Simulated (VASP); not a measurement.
LaZn, 2 atoms in the cell. It takes space group Pm-3m (No. 221, cubic). The conventional cell has a = 3.750 Å, b = 3.750 Å, c = 3.750 Å, α = 90.00°, β = 90.00°, γ = 90.00°. La (site symmetry m-3m) is surrounded by 8 Zn at 3.25 Å. Zn (site symmetry m-3m) has 8 La at 3.25 Å as nearest neighbours. 

| Item | Value |
| --- | --- |
| Program | VASP 6.6.1 |
| Task | single point |
| Functional | PBE |
| Potentials or basis | VASP PAW PBE potentials, release 64 (La, Zn) |
| Cutoff | 520 eV |
| k mesh | 6 × 6 × 6 |
| Occupations | gaussian, width 0.1 eV |
| Spin | no spin polarisation |
| Dipole correction | no |
| Further INCAR settings | ALGO = Normal; EDIFF = 1e-06; NBANDS = 18 |

Potentials or basis: VASP PAW PBE potentials, release 64 (La, Zn).

Command:

```console
$ cat potpaw_PBE.64/La/POTCAR potpaw_PBE.64/Zn/POTCAR > POTCAR
$ mpirun -np 1 vasp_std > vasp.out
```

Hardware: 1 thread of Intel(R) Xeon(R) Platinum 8559C (Emerald Rapids) (shared host).

Question: How long does it take, and how much memory?

Answer: Wall time 16 s on 1 thread of Intel(R) Xeon(R) Platinum 8559C (Emerald Rapids), on a shared host, peak memory 0.17 GiB. Counts: scf iterations 13, k points 20.
